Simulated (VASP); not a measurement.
# ZrPbO3 in VASP: notebook, part 2 of 2

VASP 6.6.1. Earlier steps stand in the parts before.

### 4 Single point, r2SCAN (strain -0.080 along x and y, -0.040 along z)

Input file POSCAR:

```
ZrPbO3
1.0
    3.8722183600      0.0000000000      0.0000000000
    0.0000000000      3.8722183600      0.0000000000
    0.0000000000      0.0000000000      4.0405756800
Zr Pb O
1 1 3
Direct
    0.0000000000      0.0000000000      0.0000000000
    0.5000000000      0.5000000000      0.5000000000
    0.5000000000      0.0000000000      0.0000000000
    0.0000000000      0.0000000000      0.5000000000
    0.0000000000      0.5000000000      0.0000000000
```

Input file INCAR.step1:

```
SYSTEM = ZrPbO3
ALGO = Normal
EDIFF = 1E-4
ENCUT = 520
GGA = PE
ISMEAR = 0
LASPH = .True.
LCHARG = .False.
LREAL = .False.
LWAVE = .True.
NBANDS = 30
NELM = 100
PREC = Accurate
SIGMA = 0.05
```

Input file INCAR.step2:

```
SYSTEM = ZrPbO3
ALGO = Normal
EDIFF = 1E-6
ENCUT = 520
ISIF = 2
ISMEAR = 0
ISTART = 1
LASPH = .True.
LCHARG = .False.
LMIXTAU = .True.
LREAL = .False.
LWAVE = .False.
METAGGA = R2SCAN
NBANDS = 30
NELM = 100
PREC = Accurate
SIGMA = 0.05
```

Input file KPOINTS:

```
k-points
0
Gamma
  6 6 6
  0 0 0
```

Potentials or basis: VASP PAW PBE potentials, release 64 (Zr_sv, Pb_d, O).

Started as:

```console
cat potpaw_PBE.64/Zr_sv/POTCAR potpaw_PBE.64/Pb_d/POTCAR potpaw_PBE.64/O/POTCAR > POTCAR
cp INCAR.step1 INCAR
mpirun -np 1 vasp_std > vasp.out
cp INCAR.step2 INCAR
mpirun -np 1 vasp_std > vasp.out
```

OUTCAR:

```text
SYSTEM = ZrPbO3
   EDIFF = 1E-6
   ENCUT = 520
   ISIF = 2
   ISMEAR = 0
   ISTART = 1
   LASPH = .True.
   LREAL = .False.
   METAGGA = R2SCAN
   NELM = 100
   PREC = Accurate

 ion  position               nearest neighbor table
   1  0.000  0.000  0.000-   3 1.94   5 1.94   5 1.94   3 1.94   4 2.02   4 2.02   2 3.40   2 3.40
                             2 3.40   2 3.40   2 3.40   2 3.40   2 3.40   2 3.40
   2  0.500  0.500  0.500-   4 2.74   4 2.74   4 2.74   4 2.74   5 2.80   3 2.80   3 2.80   3 2.80
                             5 2.80   5 2.80   5 2.80   3 2.80   1 3.40   1 3.40   1 3.40   1 3.40
   3  0.500  0.000  0.000-   1 1.94   1 1.94   2 2.80   2 2.80   2 2.80   2 2.80
   4  0.000  0.000  0.500-   1 2.02   1 2.02   2 2.74   2 2.74   2 2.74   2 2.74
   5  0.000  0.500  0.000-   1 1.94   1 1.94   2 2.80   2 2.80   2 2.80   2 2.80

  LATTYP: Found a simple tetragonal cell.
 ALAT       =     3.8722183600
 C/A-ratio  =     1.0434782609

  Lattice vectors:

 A1 = (   3.8722183600,   0.0000000000,   0.0000000000)
 A2 = (   0.0000000000,   3.8722183600,   0.0000000000)
 A3 = (   0.0000000000,   0.0000000000,   4.0405756800)

Analysis of symmetry for initial positions (statically):
=====================================================================
 Subroutine PRICEL returns:
 Original cell was already a primitive cell.

 Routine SETGRP: Setting up the symmetry group for a
 simple tetragonal supercell.

 Subroutine GETGRP returns: Found 16 space group operations
 (whereof 16 operations were pure point group operations)
 out of a pool of 16 trial point group operations.

The static configuration has the point symmetry D_4h.

Analysis of symmetry for dynamics (positions and initial velocities):
=====================================================================
 Subroutine PRICEL returns:
 Original cell was already a primitive cell.

 Routine SETGRP: Setting up the symmetry group for a
 simple tetragonal supercell.
[... 125 lines left out ...]
   EFERMI =   0.00;   METHOD = LEGACY
   ISMEAR =     0;   SIGMA  =   0.05  broadening in eV -4-tet -1-fermi 0-gaus
   EFERMI_NEDOS =   21; number of points for ismear=-14 and -15
   IALGO  =     38    algorithm
   IMIX   =      4    mixing-type and parameters
     AMIX     =   0.40;   BMIX     =  1.00
     AMIX_MAG =   1.60;   BMIX_MAG =  1.00
  volume/ion in A,a.u.               =      12.12        81.77
  Fermi-wavevector in a.u.,A,eV,Ry     =   1.471538  2.780803 29.462374  2.165423
  Thomas-Fermi vector in A             =   2.586662
   LORBIT       =      0    0 simple, 1 ext, 2 COOP (PROOUT), +10 PAW based schemes
   METAGGA = R2SCAN    functional components
   LHFCALC =     F    Hartree Fock is set to
   AEXX    =    0.0000 exact exchange contribution
   IVDW    =     0    specifies the selected vdW correction
   LEPSILON=     F    determine dielectric tensor
   LRPA    =     F    only Hartree local field effects (RPA)
 non-spin polarized calculation
 Gauss-broadening in eV      SIGMA  =   0.05
  energy-cutoff  :      520.00
  volume of cell :       60.58
 maximum number of plane-waves:      1652
 NGX is ok and might be reduce to    30
   NGX = 15   NGY = 15   NGZ = 15

 number of electron      44.0000003 magnetization

 Free energy of the ion-electron system (eV)
  ---------------------------------------------------
  ext. energy  EPLUGINS =         0.00000000
  ---------------------------------------------------
  free energy    TOTEN  =      -108.91584641 eV

  energy without entropy =     -108.91584641  energy(sigma->0) =     -108.91584641

 E-fermi :   7.9282     XC(G=0): -12.5736

 val. band max:        7.5328622269   @ k =   0.5000   0.0000   0.0000
 cond. band min:      10.2584730275   @ k =   0.5000   0.0000   0.0000
 fundamental gap:      2.7256108006
 Fermi energy:         7.9282366067

 k-point     1 :       0.0000    0.0000    0.0000
  band No.  band energies     occupation
      1     -40.4539      2.00000
      2     -18.2804      2.00000
      3     -18.2804      2.00000
      4     -18.1276      2.00000
      5     -11.4004      2.00000
      6     -11.0120      2.00000
[... 781 lines left out ...]
     29      18.6583      0.00000
     30      21.1329      0.00000

 [... further k-points ...]
[... 5 lines left out ...]
  --------------------------------------------------------------------------------------
  -------------------------------------------------------------------------------------
  Total       18.9951996     18.9951996     11.7509343      0.0000000      0.0000000      0.0000000
  in kB      502.3327796    502.3327796    310.7563814      0.0000000      0.0000000      0.0000000
  external PRESSURE =     438.4739802 kB  Pullay stress =       0.0000000 kB

 VOLUME and BASIS-vectors are now :
 -----------------------------------------------------------------------------
  energy-cutoff  :      520.00
  volume of cell :       60.58
      direct lattice vectors                 reciprocal lattice vectors
     3.872218360  0.000000000  0.000000000     0.258249899  0.000000000  0.000000000
     0.000000000  3.872218360  0.000000000     0.000000000  0.258249899  0.000000000
     0.000000000  0.000000000  4.040575680     0.000000000  0.000000000  0.247489486

 POSITION                                       TOTAL-FORCE (eV/Angst)
 -----------------------------------------------------------------------------------
      0.00000      0.00000      0.00000         0.000000      0.000000      0.000000
      1.93611      1.93611      2.02029         0.000000      0.000000      0.000000
      1.93611      0.00000      0.00000         0.000000      0.000000      0.000000
      0.00000      0.00000      2.02029         0.000000      0.000000      0.000000
      0.00000      1.93611      0.00000         0.000000      0.000000      0.000000
 -----------------------------------------------------------------------------------
    total drift:                                0.000000     -0.000000      0.000000

  FREE ENERGIE OF THE ION-ELECTRON SYSTEM (eV)
  ---------------------------------------------------
  free  energy   TOTEN  =      -108.9158464146 eV

  energy  without entropy=     -108.9158464146  energy(sigma->0) =     -108.91584641
```

Wall time 3.8 min (1 thread of Intel Xeon 6975P-C, shared host); peak memory 0.22 GiB.

Results:

* Free energy: -108.9158 eV
* Pressure: 43.8 GPa
* Band gap on the k mesh: 2.73 eV, direct

Levels at points of the mesh, in eV from the valence-band top:
```
           k point  band 20  band 21  band 22  band 23  band 24  band 25
(0.00, 0.00, 0.00)    -0.91    -0.51    -0.51     4.11     4.11     4.23
(0.50, 0.00, 0.00)    -0.98    -0.57     0.00     2.73     4.15     5.84
(0.50, 0.50, 0.00)    -2.10    -1.19    -0.55     4.64     5.42     5.42
(0.00, 0.00, 0.50)    -0.57    -0.57    -0.24     3.01     4.24     5.86
(0.50, 0.00, 0.50)    -1.65    -0.69    -0.64     5.03     5.10     5.27
(0.50, 0.50, 0.50)    -0.78    -0.78    -0.59     6.74     6.74     6.77
```

Caveat: the cell differs from its parent crystal (strain -0.080 along x and y, -0.040 along z); the PAW data sets were made with another functional, which shifts forces and pressure a little; spin-orbit coupling is left out, which moves the levels of the heavy elements.

### 5 Single point, r2SCAN (strain -0.040 along x and y, -0.080 along z)

Changes to POSCAR since step 4:

```diff
@@ -2,5 +2,5 @@
 1.0
-    3.8722183600      0.0000000000      0.0000000000
-    0.0000000000      3.8722183600      0.0000000000
-    0.0000000000      0.0000000000      4.0405756800
+    4.0405756800      0.0000000000      0.0000000000
+    0.0000000000      4.0405756800      0.0000000000
+    0.0000000000      0.0000000000      3.8722183600
 Zr Pb O
```

Input file INCAR.step1:

```
SYSTEM = ZrPbO3
PREC = Accurate
ENCUT = 520
ISMEAR = 0
SIGMA = 0.05
LREAL = .False.
LASPH = .True.
NELM = 80
NBANDS = 30
GGA = PE
ALGO = Normal
EDIFF = 1E-4
LWAVE = .True.
LCHARG = .False.
```

Input file INCAR.step2:

```
SYSTEM = ZrPbO3
PREC = Accurate
ENCUT = 520
EDIFF = 1E-7
ISMEAR = 0
SIGMA = 0.05
LREAL = .False.
LASPH = .True.
NELM = 80
ALGO = Normal
ISIF = 2
LWAVE = .False.
LCHARG = .False.
METAGGA = R2SCAN
LMIXTAU = .True.
NBANDS = 30
ISTART = 1
```

Input file KPOINTS:

```
Automatic mesh
0
Gamma
  6 6 6
  0 0 0
```

Started as:

```console
cat potpaw_PBE.64/Zr_sv/POTCAR potpaw_PBE.64/Pb_d/POTCAR potpaw_PBE.64/O/POTCAR > POTCAR
cp INCAR.step1 INCAR
mpirun -np 1 vasp_std > vasp.out
cp INCAR.step2 INCAR
mpirun -np 1 vasp_std > vasp.out
```

Run time: 4.1 min. Hardware: 1 thread of Intel Xeon 6975P-C, shared host; peak memory 0.22 GiB.

It converged, with:

| Item | Value |
| --- | --- |
| Free energy | -109.5193 eV |
| Pressure | 30.4 GPa |
| Band gap on the k mesh | 2.59 eV, direct |

Stress tensor (GPa, compression positive):
```
24.35  0.00  0.00
 0.00 24.35  0.00
 0.00  0.00 42.46
```

Levels at points of the mesh, in eV from the valence-band top:
```csv
k point,band 20,band 21,band 22,band 23,band 24,band 25
"(0.00, 0.00, 0.00)",-0.78,-0.78,-0.41,4.07,4.19,4.19
"(0.50, 0.00, 0.00)",-0.84,-0.47,-0.18,2.88,4.22,5.69
"(0.50, 0.50, 0.00)",-1.44,-0.60,-0.59,4.96,4.96,5.19
"(0.00, 0.00, 0.50)",-0.84,-0.84,0.00,2.59,4.13,5.82
"(0.50, 0.00, 0.50)",-1.98,-1.06,-0.45,4.74,5.04,5.33
"(0.50, 0.50, 0.50)",-0.64,-0.55,-0.55,6.47,6.60,6.60
```

Caveat: the cell differs from its parent crystal (strain -0.040 along x and y, -0.080 along z); the PAW data sets were made with another functional, which shifts forces and pressure a little; spin-orbit coupling is left out, which moves the levels of the heavy elements.

### 6 The runs side by side

```tsv
cell	gap on the mesh (eV)	pressure (GPa)
a = 4.377 Å, 5 atoms	2.36	-18.6
a = 4.546 Å, 5 atoms	2.03	-25.4
a = 3.872, b = 3.872, c = 4.041 Å, 5 atoms	2.73	43.8
a = 4.041, b = 4.041, c = 3.872 Å, 5 atoms	2.59	30.4
```

Alike in all rows: task single point; level r2SCAN; potentials or basis VASP PAW PBE potentials, release 64 (Zr_sv, Pb_d, O); no spin polarisation; k mesh 6 × 6 × 6; cutoff (eV) 520; smearing gaussian 0.05 eV.

Caveats: the PAW data sets were made with another functional, which shifts forces and pressure a little; spin-orbit coupling is left out, which moves the levels of the heavy elements.

Total energies depend on the potentials used, so only differences within one code and one set of settings carry meaning.
